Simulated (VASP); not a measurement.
# YTl (Pm-3m) in VASP: notebook

Runs on YTl. Level: PBEsol. Tasks: single point, relaxation of cell and atoms.

All numbers are computed with VASP 6.6.1; they aren't measurements. Logs are shortened: lines on timing, memory, paths and dates and some standing lists are left out, and cuts for length are marked.

### Step 1. The cell of the first run

It takes space group Pm-3m (No. 221, cubic). The conventional cell has a = 3.736 Å, b = 3.736 Å, c = 3.736 Å, α = 90.00°, β = 90.00°, γ = 90.00°. Within 4.3 Å of Y (site symmetry m-3m) lie 8 Tl at 3.24 Å and 6 Y at 3.74 Å. Within 4.3 Å of Tl (site symmetry m-3m) lie 8 Y at 3.24 Å and 6 Tl at 3.74 Å.

### Step 2. Single point, PBEsol

The input, INCAR:

```
PREC = Accurate
ENCUT = 520
EDIFF = 1E-6
ISMEAR = -1
SIGMA = 0.05
LREAL = F
LASPH = T
NELM = 60
ALGO = Normal
ISIF = 2
LWAVE = F
LCHARG = F
GGA = PS
NBANDS = 19
```

The input, KPOINTS:

```
regular mesh
0
Gamma
  12 12 12
```

The input, POSCAR:

```
YTl
1.0
    3.7360681059      0.0000000000      0.0000000000
    0.0000000000      3.7360681059      0.0000000000
    0.0000000000      0.0000000000      3.7360681059
Y Tl
1 1
Direct
    0.5000000000      0.5000000000      0.5000000000
    0.0000000000      0.0000000000      0.0000000000
```

Potentials or basis: VASP PAW PBE potentials, release 64 (Y_sv, Tl_d).

Command:

```bash
cat potpaw_PBE.64/Y_sv/POTCAR potpaw_PBE.64/Tl_d/POTCAR > POTCAR
mpirun -np 1 vasp_std > vasp.out
```

OUTCAR:

```text
PREC = Accurate
   ENCUT = 520
   EDIFF = 1E-6
   ISMEAR = -1
   LREAL = F
   LASPH = T
   NELM = 60
   ISIF = 2
   GGA = PS

 ion  position               nearest neighbor table
   1  0.500  0.500  0.500-   2 3.24   2 3.24   2 3.24   2 3.24   2 3.24   2 3.24   2 3.24   2 3.24

   2  0.000  0.000  0.000-   1 3.24   1 3.24   1 3.24   1 3.24   1 3.24   1 3.24   1 3.24   1 3.24

  LATTYP: Found a simple cubic cell.
 ALAT       =     3.7360681059

  Lattice vectors:

 A1 = (   3.7360681059,   0.0000000000,   0.0000000000)
 A2 = (   0.0000000000,   3.7360681059,   0.0000000000)
 A3 = (   0.0000000000,   0.0000000000,   3.7360681059)

Analysis of symmetry for initial positions (statically):
=====================================================================
 Subroutine PRICEL returns:
 Original cell was already a primitive cell.

 Routine SETGRP: Setting up the symmetry group for a
 simple cubic supercell.

 Subroutine GETGRP returns: Found 48 space group operations
 (whereof 48 operations were pure point group operations)
 out of a pool of 48 trial point group operations.

The static configuration has the point symmetry O_h .

Analysis of symmetry for dynamics (positions and initial velocities):
=====================================================================
 Subroutine PRICEL returns:
 Original cell was already a primitive cell.

 Routine SETGRP: Setting up the symmetry group for a
 simple cubic supercell.

 Subroutine GETGRP returns: Found 48 space group operations
 (whereof 48 operations were pure point group operations)
 out of a pool of 48 trial point group operations.

The dynamic configuration has the point symmetry O_h .

 Subroutine INISYM returns: Found 48 space group operations
 (whereof 48 operations are pure point group operations),
 and found     1 'primitive' translations

----------------------------------------------------------------------------------------

                                     Primitive cell

  volume of cell :      52.1488

  direct lattice vectors                    reciprocal lattice vectors
     3.736068106  0.000000000  0.000000000     0.267661074  0.000000000  0.000000000
     0.000000000  3.736068106  0.000000000     0.000000000  0.267661074  0.000000000
     0.000000000  0.000000000  3.736068106     0.000000000  0.000000000  0.267661074

  length of vectors
     3.736068106  3.736068106  3.736068106     0.267661074  0.267661074  0.267661074

  position of ions in fractional coordinates (direct lattice)
     0.500000000  0.500000000  0.500000000
     0.000000000  0.000000000  0.000000000

  ion indices of the primitive-cell ions
   primitive index   ion index
                 1           1
                 2           2

----------------------------------------------------------------------------------------

 KPOINTS: regular mesh

Automatic generation of k-mesh.
 Grid dimensions read from file:
 generate k-points for:   12   12   12

 Generating k-lattice:

  Cartesian coordinates                     Fractional coordinates (reciprocal lattice)
     0.022305089  0.000000000  0.000000000     0.083333333  0.000000000  0.000000000
     0.000000000  0.022305089  0.000000000     0.000000000  0.083333333  0.000000000
     0.000000000  0.000000000  0.022305089     0.000000000  0.000000000  0.083333333

  Length of vectors
     0.022305089  0.022305089  0.022305089

  Shift w.r.t. Gamma in fractional coordinates (k-lattice)
     0.000000000  0.000000000  0.000000000

 Subroutine IBZKPT returns following result:
 ===========================================

 Found     84 irreducible k-points:

 Following reciprocal coordinates:
            Coordinates               Weight
  0.000000  0.000000  0.000000      1.000000
  0.083333  0.000000  0.000000      6.000000
  0.166667  0.000000  0.000000      6.000000
  0.250000  0.000000  0.000000      6.000000
  0.333333  0.000000  0.000000      6.000000
  0.416667  0.000000  0.000000      6.000000
[... 16 lines left out ...]
  0.333333  0.333333  0.000000     12.000000
  0.416667  0.333333  0.000000     24.000000
 [... further k-points ...]
   k-points           NKPTS =     84   k-points in BZ     NKDIM =     84   number of bands    NBANDS=     19
   number of dos      NEDOS =    301   number of ions     NIONS =      2
   total plane-waves  NPLWV =  21952
   dimension x,y,z NGX =    28 NGY =   28 NGZ =   28
   dimension x,y,z NGXF=    56 NGYF=   56 NGZF=   56
   ions per type =               1   1
   NGX,Y,Z   is equivalent  to a cutoff of  12.46, 12.46, 12.46 a.u.
   NGXF,Y,Z  is equivalent  to a cutoff of  24.92, 24.92, 24.92 a.u.
 SYSTEM =  unknown system
   PREC   = accura    normal or accurate (medium, high low for compatibility)
   ISTART =      0    job   : 0-new  1-cont  2-samecut
   ICHARG =      2    charge: 1-file 2-atom 10-const
   ISPIN  =      1    spin polarized calculation?
   LNONCOLLINEAR =      F non collinear calculations
   LSORBIT =      F    spin-orbit coupling
   LASPH  =      T    aspherical Exc in radial PAW
   ENCUT  =  520.0 eV  38.22 Ry    6.18 a.u.   6.95  6.95  6.95*2*pi/ulx,y,z
   NELM   =     60;   NELMIN=  2; NELMDL= -5     # of ELM steps
   EDIFF  = 0.1E-05   stopping-criterion for ELM
   LREAL  =      F    real-space projection
   EDIFFG = 0.1E-04   stopping-criterion for IOM
   NSW    =      0    number of steps for IOM
   IBRION =     -1    ionic relax: 0-MD 1-quasi-New 2-CG
   NFREE  =      0    steps in history (QN), initial steepest desc. (CG)
   ISIF   =      2    stress and relaxation
   ISYM   =      2    0-nonsym 1-usesym 2-fastsym
   POTIM  = 0.5000    time-step for ionic-motion
   TEBEG  =    0.0;   TEEND  =   0.0 temperature during run
   PSTRESS=    0.0 pullay stress
   NELECT =      24.0000    total number of electrons
   NUPDOWN=      -1.0000    fix difference up-down
   EMIN   =  10.00;   EMAX   =-10.00  energy-range for DOS
   EFERMI =   0.00;   METHOD = LEGACY
   ISMEAR =    -1;   SIGMA  =   0.05  broadening in eV -4-tet -1-fermi 0-gaus
   EFERMI_NEDOS =   21; number of points for ismear=-14 and -15
   IALGO  =     38    algorithm
   IMIX   =      4    mixing-type and parameters
     AMIX     =   0.40;   BMIX     =  1.00
     AMIX_MAG =   1.60;   BMIX_MAG =  1.00
  volume/ion in A,a.u.               =      26.07       175.96
  Fermi-wavevector in a.u.,A,eV,Ry     =   1.263952  2.388522 21.736311  1.597574
  Thomas-Fermi vector in A             =   2.397282
   LORBIT       =      0    0 simple, 1 ext, 2 COOP (PROOUT), +10 PAW based schemes
   GGA     = PS    functional components
   LHFCALC =     F    Hartree Fock is set to
   AEXX    =    0.0000 exact exchange contribution
   IVDW    =     0    specifies the selected vdW correction
   LEPSILON=     F    determine dielectric tensor
   LRPA    =     F    only Hartree local field effects (RPA)
 non-spin polarized calculation
  energy-cutoff  :      520.00
  volume of cell :       52.15
 maximum number of plane-waves:      1422
 NGX is ok and might be reduce to    28
   NGX = 13   NGY = 13   NGZ = 13

 number of electron      24.0000012 magnetization

 Free energy of the ion-electron system (eV)
  ---------------------------------------------------
  ext. energy  EPLUGINS =         0.00000000
  ---------------------------------------------------
  free energy    TOTEN  =       -10.37903924 eV

  energy without entropy =      -10.36649676  energy(sigma->0) =      -10.37276800

 E-fermi :   6.0590     XC(G=0): -10.6793

 val. band max:        6.0564669886   @ k =   0.5000   0.0000   0.0000
 cond. band min:       6.0940151770   @ k =   0.4167   0.0833   0.0000
 fundamental gap:      0.0375481884
 Fermi energy:         6.0590167573

 k-point     1 :       0.0000    0.0000    0.0000
  band No.  band energies     occupation
      1     -36.8558      2.00000
      2     -16.7940      2.00000
      3     -16.7940      2.00000
      4     -16.7940      2.00000
      5      -5.6372      2.00000
      6      -5.6372      2.00000
[... 11 lines left out ...]
     18       9.6412      0.00000
     19      11.7561      0.00000

 k-point     2 :       0.0833    0.0000    0.0000
  band No.  band energies     occupation
      1     -36.8548      2.00000
      2     -16.8105      2.00000
      3     -16.7929      2.00000
      4     -16.7929      2.00000
      5      -5.6341      2.00000
      6      -5.6174      2.00000
[... 11 lines left out ...]
     18      10.2946      0.00000
     19      12.3618      0.00000

 k-point     3 :       0.1667    0.0000    0.0000
  band No.  band energies     occupation
      1     -36.8523      2.00000
      2     -16.8555      2.00000
      3     -16.7901      2.00000
      4     -16.7901      2.00000
      5      -5.6257      2.00000
      6      -5.5637      2.00000
[... 11 lines left out ...]
     18      11.1902      0.00000
     19      13.3340      0.00000

 k-point     4 :       0.2500    0.0000    0.0000
  band No.  band energies     occupation
      1     -36.8488      2.00000
      2     -16.9161      2.00000
      3     -16.7862      2.00000
      4     -16.7862      2.00000
      5      -5.6142      2.00000
      6      -5.4912      2.00000
[... 11 lines left out ...]
     18      12.1580      0.00000
     19      13.9738      0.00000

 k-point     5 :       0.3333    0.0000    0.0000
  band No.  band energies     occupation
      1     -36.8452      2.00000
      2     -16.9757      2.00000
      3     -16.7823      2.00000
      4     -16.7823      2.00000
      5      -5.6027      2.00000
      6      -5.4244      2.00000
[... 11 lines left out ...]
     18      13.1948      0.00000
     19      14.0970      0.00000
[... 334 lines left out ...]
      2     -16.9973      2.00000
      3     -16.8870      2.00000
      4     -16.7671      2.00000
      5      -5.5377      2.00000
      6      -5.5261      2.00000
[... 11 lines left out ...]
     18      12.8612      0.00000
     19      13.5657      0.00000

 k-point    22 :       0.5000    0.2500    0.0000
  band No.  band energies     occupation
      1     -36.8351      2.00000
      2     -17.0119      2.00000
      3     -16.8851      2.00000
      4     -16.7657      2.00000
      5      -5.5458      2.00000
      6      -5.5238      2.00000
[... 11 lines left out ...]
     18      12.4204      0.00000
     19      13.6281      0.00000

 k-point    23 :       0.3333    0.3333    0.0000
  band No.  band energies     occupation
      1     -36.8352      2.00000
      2     -16.9527      2.00000
      3     -16.9413      2.00000
      4     -16.7650      2.00000
      5      -5.5565      2.00000
      6      -5.5177      2.00000
[... 11 lines left out ...]
     18      12.8261      0.00000
     19      13.1683      0.00000

 k-point    24 :       0.4167    0.3333    0.0000
  band No.  band energies     occupation
      1     -36.8327      2.00000
      2     -16.9865      2.00000
      3     -16.9398      2.00000
      4     -16.7608      2.00000
      5      -5.5858      2.00000
      6      -5.5103      2.00000
[... 11 lines left out ...]
     18      12.2499      0.00000
     19      12.9131      0.00000

 [... further k-points ...]

------------------------ aborting loop because EDIFF is reached ----------------------------------------

  FORCE on cell =-STRESS in cart. coord.  units (eV):
  Direction    XX          YY          ZZ          XY          YZ          ZX
  --------------------------------------------------------------------------------------
  -------------------------------------------------------------------------------------
  Total       -0.0247720     -0.0247720     -0.0247720      0.0000000     -0.0000000      0.0000000
  in kB       -0.7610742     -0.7610742     -0.7610742      0.0000000     -0.0000000      0.0000000
  external PRESSURE =      -0.7610742 kB  Pullay stress =       0.0000000 kB

 VOLUME and BASIS-vectors are now :
 -----------------------------------------------------------------------------
  energy-cutoff  :      520.00
  volume of cell :       52.15
      direct lattice vectors                 reciprocal lattice vectors
     3.736068106  0.000000000  0.000000000     0.267661074  0.000000000  0.000000000
     0.000000000  3.736068106  0.000000000     0.000000000  0.267661074  0.000000000
     0.000000000  0.000000000  3.736068106     0.000000000  0.000000000  0.267661074

 POSITION                                       TOTAL-FORCE (eV/Angst)
 -----------------------------------------------------------------------------------
      1.86803      1.86803      1.86803         0.000000      0.000000      0.000000
      0.00000      0.00000      0.00000         0.000000      0.000000      0.000000
 -----------------------------------------------------------------------------------
    total drift:                                0.000000      0.000000      0.000000

  FREE ENERGIE OF THE ION-ELECTRON SYSTEM (eV)
  ---------------------------------------------------
  free  energy   TOTEN  =       -10.3790392428 eV

  energy  without entropy=      -10.3664967634  energy(sigma->0) =      -10.37276800
```

Run time: 54 s. Hardware: 1 thread of AMD EPYC 7R13 (Zen 3), shared host; peak memory 0.21 GiB.

Results:

- Free energy: -10.3790 eV
- Pressure: -0.1 GPa
- Band gap on the k mesh: zero (bands 12 and 13 overlap by 2.70 eV)

Caveat: the PAW data sets were made with another functional, which shifts forces and pressure a little; spin-orbit coupling is left out, which moves the levels of the heavy elements.

### Step 3. Relaxation of cell and atoms, PBEsol

This run uses another cell than the first one, of 26.39 Å³/atom.

The input, INCAR:

```
SYSTEM = YTl
PREC = Accurate ; ENCUT = 600
EDIFF = 1E-7 ; ISMEAR = -1
SIGMA = 0.05 ; LREAL = .FALSE.
LASPH = .TRUE. ; NELM = 60
ALGO = Normal ; ISIF = 3
LWAVE = .FALSE. ; LCHARG = .FALSE.
GGA = PS ; IBRION = 2
NSW = 100 ; EDIFFG = -0.002
```

The input, KPOINTS:

```
regular mesh
0
G
  12 12 12
  0 0 0
```

The input, POSCAR:

```
YTl
1.0
    3.7510000000      0.0000000000      0.0000000000
    0.0000000000      3.7510000000      0.0000000000
    0.0000000000      0.0000000000      3.7510000000
Y Tl
1 1
Direct
    0.5000000000      0.5000000000      0.5000000000
    0.0000000000      0.0000000000      0.0000000000
```

Potentials or basis: VASP PAW PBE potentials, release 64 (Y_sv, Tl_d).

Command:

```bash
cat potpaw_PBE.64/Y_sv/POTCAR potpaw_PBE.64/Tl_d/POTCAR > POTCAR
mpirun -np 1 vasp_std > vasp.out
```

Run time: 2.4 min. Hardware: 1 thread of AMD EPYC 7R13 (Zen 3), shared host; peak memory 0.23 GiB.

Results (log left out):

* Free energy: -10.3794 eV
* Relaxed volume: 26.06 Å³/atom
* Relaxed cell: a = 3.735 Å, b = 3.735 Å, c = 3.735 Å, α = 90.00°, β = 90.00°, γ = 90.00°
* Space group after relaxing (to 0.1 Å): Pm-3m (No. 221)
* Energy gained by relaxing: 0.8 meV/atom
* Ionic steps: 3
* Pressure after relaxing: 0.0 GPa
* Band gap on the k mesh: zero (bands 12 and 13 overlap by 2.70 eV)

Step by step:
```
step  energy change (eV)  largest force (eV/Å)  pressure (GPa)  volume (Å³)
   1              0.0000                0.0000           -0.76        52.78
   2             -0.0013                0.0000            0.35        51.83
   3             -0.0016                0.0000            0.00        52.12
```

Final structure:
```yaml
crystal:
  lattice:
    - [3.73527, 0.00000, 0.00000]
    - [0.00000, 3.73527, 0.00000]
    - [0.00000, 0.00000, 3.73527]
  atoms:
    - { symbol: Y, position: [0.50000, 0.50000, 0.50000] }
    - { symbol: Tl, position: [0.00000, 0.00000, 0.00000] }
```

Levels at points of the mesh, in eV from the Fermi level:
| k point | band 8 | band 9 | band 10 | band 11 | band 12 | band 13 | band 14 | band 15 | band 16 |
| --- | --- | --- | --- | --- | --- | --- | --- | --- | --- |
| (0.00, 0.00, 0.00) | -11.44 | -11.44 | -9.10 | -0.13 | -0.13 | 3.14 | 3.14 | 3.14 | 3.58 |
| (0.50, 0.00, 0.00) | -11.42 | -11.41 | -6.90 | -4.19 | 0.00 | 0.61 | 0.61 | 3.46 | 4.58 |
| (0.50, 0.50, 0.00) | -11.56 | -11.21 | -6.39 | -1.45 | -1.45 | -0.09 | 2.43 | 2.43 | 4.29 |
| (0.50, 0.50, 0.50) | -11.20 | -11.20 | -4.31 | -2.55 | -2.55 | -2.55 | 4.35 | 4.35 | 4.35 |

Caveat: the PAW data sets were made with another functional, which shifts forces and pressure a little; spin-orbit coupling is left out, which moves the levels of the heavy elements.
